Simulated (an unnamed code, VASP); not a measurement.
## Si7S16 (V_Si) in two plane-wave programs

One calculation is typed for both programs; each brings its own data sets. How far apart do they land? The cell is taken from a series of runs on this material, whose earlier steps may have relaxed, scaled, displaced or heated it; both programs get it as it stands.

Method: plane waves, with VASP 6.6.1 beside it; HSE06, in the unnamed code.

In doubt: a hybrid run on one k-point (step 3), which bears on gaps, levels and energies.

## 1. The structure

The cell holds 23 atoms: 7 Si and 16 S. Cell: a = 10.957 Å, b = 8.154 Å, c = 11.184 Å, α = 66.9°, β = 43.2°, γ = 69.9°. It derives from SiS2 (SiS2 (Ibam)). Nearest the centre at fractional (0.401, 0.401, 0.599): S17 at 1.61 Å, S20 at 1.63 Å, S13 at 2.37 Å, S10 at 2.41 Å, Si6 at 2.54 Å, Si4 at 2.91 Å, S23 at 3.96 Å, S16 at 4.16 Å. The cell carries charge −2.

As a file:

```xyz
23
Lattice="0.0000 9.4514 5.5438 5.9796 0.0000 5.5438 5.9796 9.4514 0.0000" Properties=species:S:1:pos:R:3 pbc="T T T"
Si    2.9762    4.6241    1.0729
Si    8.8243   13.9136    6.6589
Si    6.0175    9.6273    9.8321
Si    6.0517    9.6801    1.5425
Si    2.8775    4.5503    3.8697
Si    6.0307    9.5058    6.9770
Si    8.9477   14.0176    9.4286
S     5.6319   17.5268    5.7681
S     1.4424    3.9457    2.4117
S     5.6649    7.7275    6.0951
S     7.4276   13.2366    8.1303
S     4.3921    5.2761    2.5478
S     6.4150   11.2292    5.9549
S    10.3537   14.6570    7.9537
S     6.4296    1.7669    5.6904
S     8.3488    6.1233    5.2281
S     4.9621    9.9559    3.3073
S     2.2106    5.9883    5.2900
S     4.4028    9.9657    8.5416
S     7.1492    9.6502    3.3270
S     9.4357   12.4618    5.2105
S     7.6478    9.2944    8.5749
S     3.7141   12.5881    5.2815
```

## 2. VASP: single point, HSE06

With cell and atoms fixed, the geometry can't cause a difference; cores, projectors, grids and the points listed under the comparison can.

Lines of VASP's logs that name or quote its potential files are left out.

The run reads the wave functions of an earlier VASP run, which isn't shown here.

Contents of INCAR:

```
SYSTEM = Si7S16
PREC = Accurate
ENCUT = 400
EDIFF = 1E-06
NELM = 100
ISMEAR = -1
SIGMA = 0.01
LREAL = Auto
ALGO = Normal
LHFCALC = .TRUE.
AEXX = 0.25
GGA = PE
HFSCREEN = 0.208
LASPH = .TRUE.
NELECT = 126
NBANDS = 86
PRECFOCK = Fast
LORBIT = 11
LWAVE = .FALSE.
LCHARG = .FALSE.
ISIF = 2
```

Contents of POSCAR:

```
Si7S16
1.0
    0.0000000000      9.4513999477      5.5437829230
    5.9795771381      0.0000000000      5.5437829230
    5.9795771381      9.4513999477      0.0000000000
Si S
7 16
Direct
    0.0925239417      0.1010049293      0.3967246885
    0.5987648854      0.6023812980      0.8733532217
    0.8928969842      0.8806387905      0.1257093190
    0.1451856313      0.1330574531      0.8790118808
    0.3491266976      0.3488988719      0.1323177299
    0.6278732639      0.6306617829      0.3778796252
    0.8437576320      0.8570029740      0.6393693188
    0.9765151915      0.0639513213      0.8778972131
    0.3056454432      0.1293893582      0.1118296167
    0.4848411257      0.6146120267      0.3327596670
    0.8124507806      0.6541098166      0.5880434018
    0.1416438814      0.3179362487      0.4165868378
    0.5947177301      0.4794443960      0.5933788068
    0.6269782413      0.8077241753      0.9237940923
    0.0690641398      0.9573873914      0.1178808980
    0.0973490112      0.8457016838      0.5505208882
    0.4100622445      0.1865241341      0.6433147377
    0.6090644944      0.3451647937      0.0245238039
    0.9294366834      0.6113193396      0.1249810299
    0.2127808364      0.3873465017      0.8082546265
    0.3402107884      0.5996776858      0.9783070642
    0.6255856626      0.9211781909      0.3578008538
    0.8317214140      0.1209731774      0.5001594393
```

Contents of KPOINTS:

```
Automatic mesh
0
Gamma
1 1 1
0 0 0
```

Potentials, in the order of the species: Si and S (PBE family, release 64).

Command:

```
$ export OMP_NUM_THREADS=3
$ mpirun -np 1 vasp_gam
```

Numbers of over 12 decimals in the logs are rounded to 6 here.

The log of the run:

```text
[banner, memory and clock lines left out]
running    1 mpi-ranks, on    1 nodes
 distrk:  each k-point on    1 cores,    1 groups
 distr:  one band on    1 cores,    1 groups
 Offloading initialized ...    1 GPUs detected
 POSCAR found type information on POSCAR SiS
 POSCAR found :  2 types and      23 ions
 LDA part: xc-table for (Slater+PW92), standard interpolation
 found WAVECAR, reading the header
 POSCAR, INCAR and KPOINTS ok, starting setup
 FFT: planning ... GRIDC
 FFT: planning ... GRID_SOFT
 FFT: planning ... GRID
 reading WAVECAR
 the WAVECAR file was read successfully
 initial charge from wavefunction
 entering main loop
       N       E                     dE             d eps       ncg     rms          rms(c)
DAV:   1    -0.134904983905E+03   -0.13490E+03   -0.26687E+00   192   0.497E+00    0.744E+00
DAV:   2    -0.134928779214E+03   -0.23795E-01   -0.22526E-01   216   0.136E+00    0.536E+00
DAV:   3    -0.134918509380E+03    0.10270E-01   -0.28342E-02   208   0.484E-01    0.330E+00
DAV:   4    -0.134916664952E+03    0.18444E-02   -0.74701E-03   208   0.233E-01    0.193E+00
DAV:   5    -0.134915800974E+03    0.86398E-03   -0.77322E-04   208   0.907E-02    0.111E+00
DAV:   6    -0.134915455518E+03    0.34546E-03   -0.34944E-04   216   0.567E-02    0.629E-01
DAV:   7    -0.134915346324E+03    0.10919E-03   -0.92267E-05   208   0.304E-02    0.365E-01
DAV:   8    -0.134915304405E+03    0.41920E-04   -0.23549E-05   208   0.173E-02    0.213E-01
DAV:   9    -0.134915288609E+03    0.15796E-04   -0.10940E-05   202   0.119E-02    0.122E-01
DAV:  10    -0.134915282836E+03    0.57726E-05   -0.46959E-06   192   0.823E-03    0.711E-02
DAV:  11    -0.134915280638E+03    0.21977E-05   -0.20401E-06   146   0.598E-03    0.406E-02
DAV:  12    -0.134915279816E+03    0.82205E-06   -0.14308E-06   152   0.454E-03
   1 F= -.13491528E+03 E0= -.13491528E+03  d E =-.205949E-12
```

Hardware: 1 × NVIDIA H100 80GB HBM3 (shared with other runs) with 1 MPI rank × 3 threads of AMD EPYC 7R13 (Zen 3), shared host.

From OUTCAR (step 2):

```text
NELECT = 126

 ion  position               nearest neighbor table
   1  0.093  0.101  0.397-  23 2.13  16 2.13   9 2.15  12 2.15   7 2.73   5 2.80
   2  0.599  0.602  0.873-  14 2.14  11 2.14  21 2.14  18 2.15   7 2.77   5 2.79
   3  0.893  0.881  0.126-  22 2.09  19 2.09  15 2.16   8 2.18   4 2.80   6 2.86
   4  0.145  0.133  0.879-  17 2.09  20 2.10  15 2.11   8 2.12   3 2.80
   5  0.349  0.349  0.132-  21 2.12  18 2.13   9 2.13  12 2.14   2 2.79   1 2.80
   6  0.628  0.631  0.378-  10 2.02  13 2.04  22 2.28  19 2.30   3 2.86
   7  0.844  0.857  0.639-  23 2.13  14 2.14  16 2.14  11 2.15   1 2.73   2 2.77
   8  0.977  0.064  0.878-   4 2.12   3 2.18
   9  0.306  0.129  0.112-   5 2.13   1 2.15
  10  0.485  0.615  0.333-   6 2.02
  11  0.812  0.654  0.588-   2 2.14   7 2.15
  12  0.142  0.318  0.417-   5 2.14   1 2.15
  13  0.595  0.479  0.593-   6 2.04
  14  0.627  0.808  0.924-   7 2.14   2 2.14
  15  0.069  0.957  0.118-   4 2.11   3 2.16
  16  0.097  0.846  0.551-   1 2.13   7 2.14
  17  0.410  0.187  0.643-   4 2.09  20 2.21
  18  0.609  0.345  0.025-   5 2.13   2 2.15
  19  0.929  0.611  0.125-   3 2.09   6 2.30
  20  0.213  0.387  0.808-   4 2.10  17 2.21
  21  0.340  0.600  0.978-   5 2.12   2 2.14
  22  0.626  0.921  0.358-   3 2.09   6 2.28
  23  0.832  0.121  0.500-   1 2.13   7 2.13

  LATTYP: Found a face centered orthorhombic cell.
 ALAT       =    11.0875658460
 B/A-ratio  =     1.0786095381
 C/A-ratio  =     1.7048647249

 Subroutine GETGRP returns: Found  1 space group operations
 (whereof  1 operations were pure point group operations)

The static configuration has the point symmetry C_1 .

 Found      1 irreducible k-points:

   k-points           NKPTS =      1   k-points in BZ     NKDIM =      1   number of bands    NBANDS=     86

   dimension x,y,z NGX =    72 NGY =   54 NGZ =   80
   dimension x,y,z NGXF=   144 NGYF=  108 NGZF=  160

   ENCUT  =  400.0 eV  29.40 Ry    5.42 a.u.  17.87 13.30 18.24*2*pi/ulx,y,z

 k-points in reciprocal lattice and weights: Automatic mesh
   0.00000000  0.00000000  0.00000000       1.000

  exchange ACFDT corr.  =         0.00000000  see jH, gK, PRB 81, 115126

 average (electrostatic) potential at core
       1 -85.0932       2 -85.0948       3 -84.4974       4 -84.4796       5 -85.1190
       6 -83.2267       7 -84.8042       8 -85.9114       9 -86.1970      10 -83.2389
      11 -86.0924      12 -86.2339      13 -83.4231      14 -86.0579      15 -85.9054
      16 -86.0538      17 -85.8752      18 -86.1273      19 -85.1651      20 -85.8983
      21 -86.1107      22 -85.1303      23 -86.0189

 E-fermi :   2.2292

 k-point     1 :       0.0000    0.0000    0.0000
  band No.  band energies     occupation
    ...
     59       0.9017      2.00000
     60       1.3013      2.00000
     61       1.4140      2.00000
     62       1.8312      2.00000
     63       1.9423      2.00000
     64       4.6385      0.00000
     65       4.8761      0.00000
     66       4.9809      0.00000
     67       5.0447      0.00000
     68       5.5241      0.00000
    ...

  Total       16.1330025     14.2020937     14.1564220     -1.6678255      0.8100138      0.1690509
  in kB       41.2499055     36.3128327     36.1960564     -4.2644043      2.0710958      0.4322403
  external PRESSURE =      37.9195982 kB  Pullay stress =       0.0000000 kB

  energy-cutoff  :      400.00
  volume of cell :      626.62
      direct lattice vectors                 reciprocal lattice vectors
     0.000000000  9.451399948  5.543782923    -0.083617953  0.052902216  0.090191122
     5.979577138  0.000000000  5.543782923     0.083617953 -0.052902216  0.090191122
     5.979577138  9.451399948  0.000000000     0.083617953  0.052902216 -0.090191122

 POSITION                                       TOTAL-FORCE (eV/Angst)
 -----------------------------------------------------------------------------------
      2.97621      4.62408      1.07288         0.018224     -0.006159      0.013722
      8.82427     13.91358      6.65889         0.022107      0.018850     -0.005212
      6.01754      9.62726      9.83210         0.000296      0.008842     -0.114148
      6.05175      9.68010      1.54252        -0.000197      0.005112      0.187905
      2.87747      4.55032      3.86970        -0.010738      0.008311      0.017754
      6.03065      9.50577      6.97705         0.020836      0.079476     -0.158126
      8.94767     14.01763      9.42865        -0.000072     -0.000171     -0.025216
      5.63186     17.52679      5.76812         0.078735      0.443061      0.067474
      1.44239      3.94572      2.41174         0.426322      0.178075      0.053010
      5.66488      7.72747      6.09513        -0.011653      0.291955      0.164975
      7.42755     13.23663      8.13029         0.456108      0.243299      0.031107
      4.39214      5.27606      2.54781        -0.381652     -0.119738     -0.013417
      6.41503     11.22918      5.95492        -0.066450     -0.390548      0.267668
     10.35375     14.65697      7.95368        -0.424857     -0.191130      0.072138
      6.42965      1.76689      5.69042        -0.089169     -0.472095      0.054938
      8.34882      6.12328      5.22807         0.206530     -0.428618     -0.031315
      4.96209      9.95589      3.30735         0.561480     -0.124272     -0.329371
      2.21058      5.98830      5.29004         0.154407     -0.372126     -0.031699
      4.40276      9.96572      8.54162         0.374078     -0.120870      0.062098
      7.14919      9.65021      3.32698        -0.572306     -0.022386     -0.365802
      9.43568     12.46184      5.21054        -0.148733      0.474187      0.029237
      7.64775      9.29438      8.57492        -0.340216     -0.003655      0.054439
      3.71411     12.58814      5.28153        -0.273080      0.500602     -0.002161
 -----------------------------------------------------------------------------------
    total drift:                                0.001188     -0.000843      0.000588

  FREE ENERGIE OF THE ION-ELECTRON SYSTEM (eV)
  ---------------------------------------------------
  free  energy   TOTEN  =      -134.9152798163 eV

  energy  without entropy=     -134.9152798163  energy(sigma->0) =     -134.91527982

 total charge
# of ion       s       p       d       tot
------------------------------------------
    1        0.713   0.883   0.000   1.596
    2        0.715   0.878   0.000   1.593
    3        0.716   0.889   0.000   1.605
    4        0.722   0.914   0.000   1.636
    5        0.713   0.891   0.000   1.603
    6        0.726   0.866   0.000   1.592
    7        0.720   0.897   0.000   1.617
    8        1.345   2.451   0.000   3.796
    9        1.349   2.441   0.000   3.789
   10        1.335   2.458   0.000   3.793
   11        1.358   2.408   0.000   3.765
   12        1.346   2.444   0.000   3.790
   13        1.339   2.457   0.000   3.796
   14        1.354   2.430   0.000   3.784
   15        1.346   2.457   0.000   3.803
   16        1.357   2.418   0.000   3.775
   17        1.372   2.305   0.000   3.678
   18        1.350   2.442   0.000   3.792
   19        1.346   2.435   0.000   3.781
   20        1.375   2.290   0.000   3.666
   21        1.354   2.432   0.000   3.786
   22        1.345   2.444   0.000   3.788
   23        1.362   2.411   0.000   3.773
--------------------------------------------------
tot         26.658  44.940   0.000  71.597
```

The run ends at a pressure of 3.79 GPa, with forces up to 0.68 eV/Å.

(Part 1 of 2 ends here.)

[Lines on the potential files, build, host, timing and source positions are cut from VASP's logs without a mark.]

[Logs are printed without paths, hosts, clocks, repeated set-up lines and the standing remarks that a program may print on its own settings, such as how far it seeks lower states.]

[Hosts, paths, dates, database ids (printed as entryN), source tags and the programs' standing remarks are cut or masked in the printed files.]

[VASP runs that did not converge can be left out without a line of their own.]
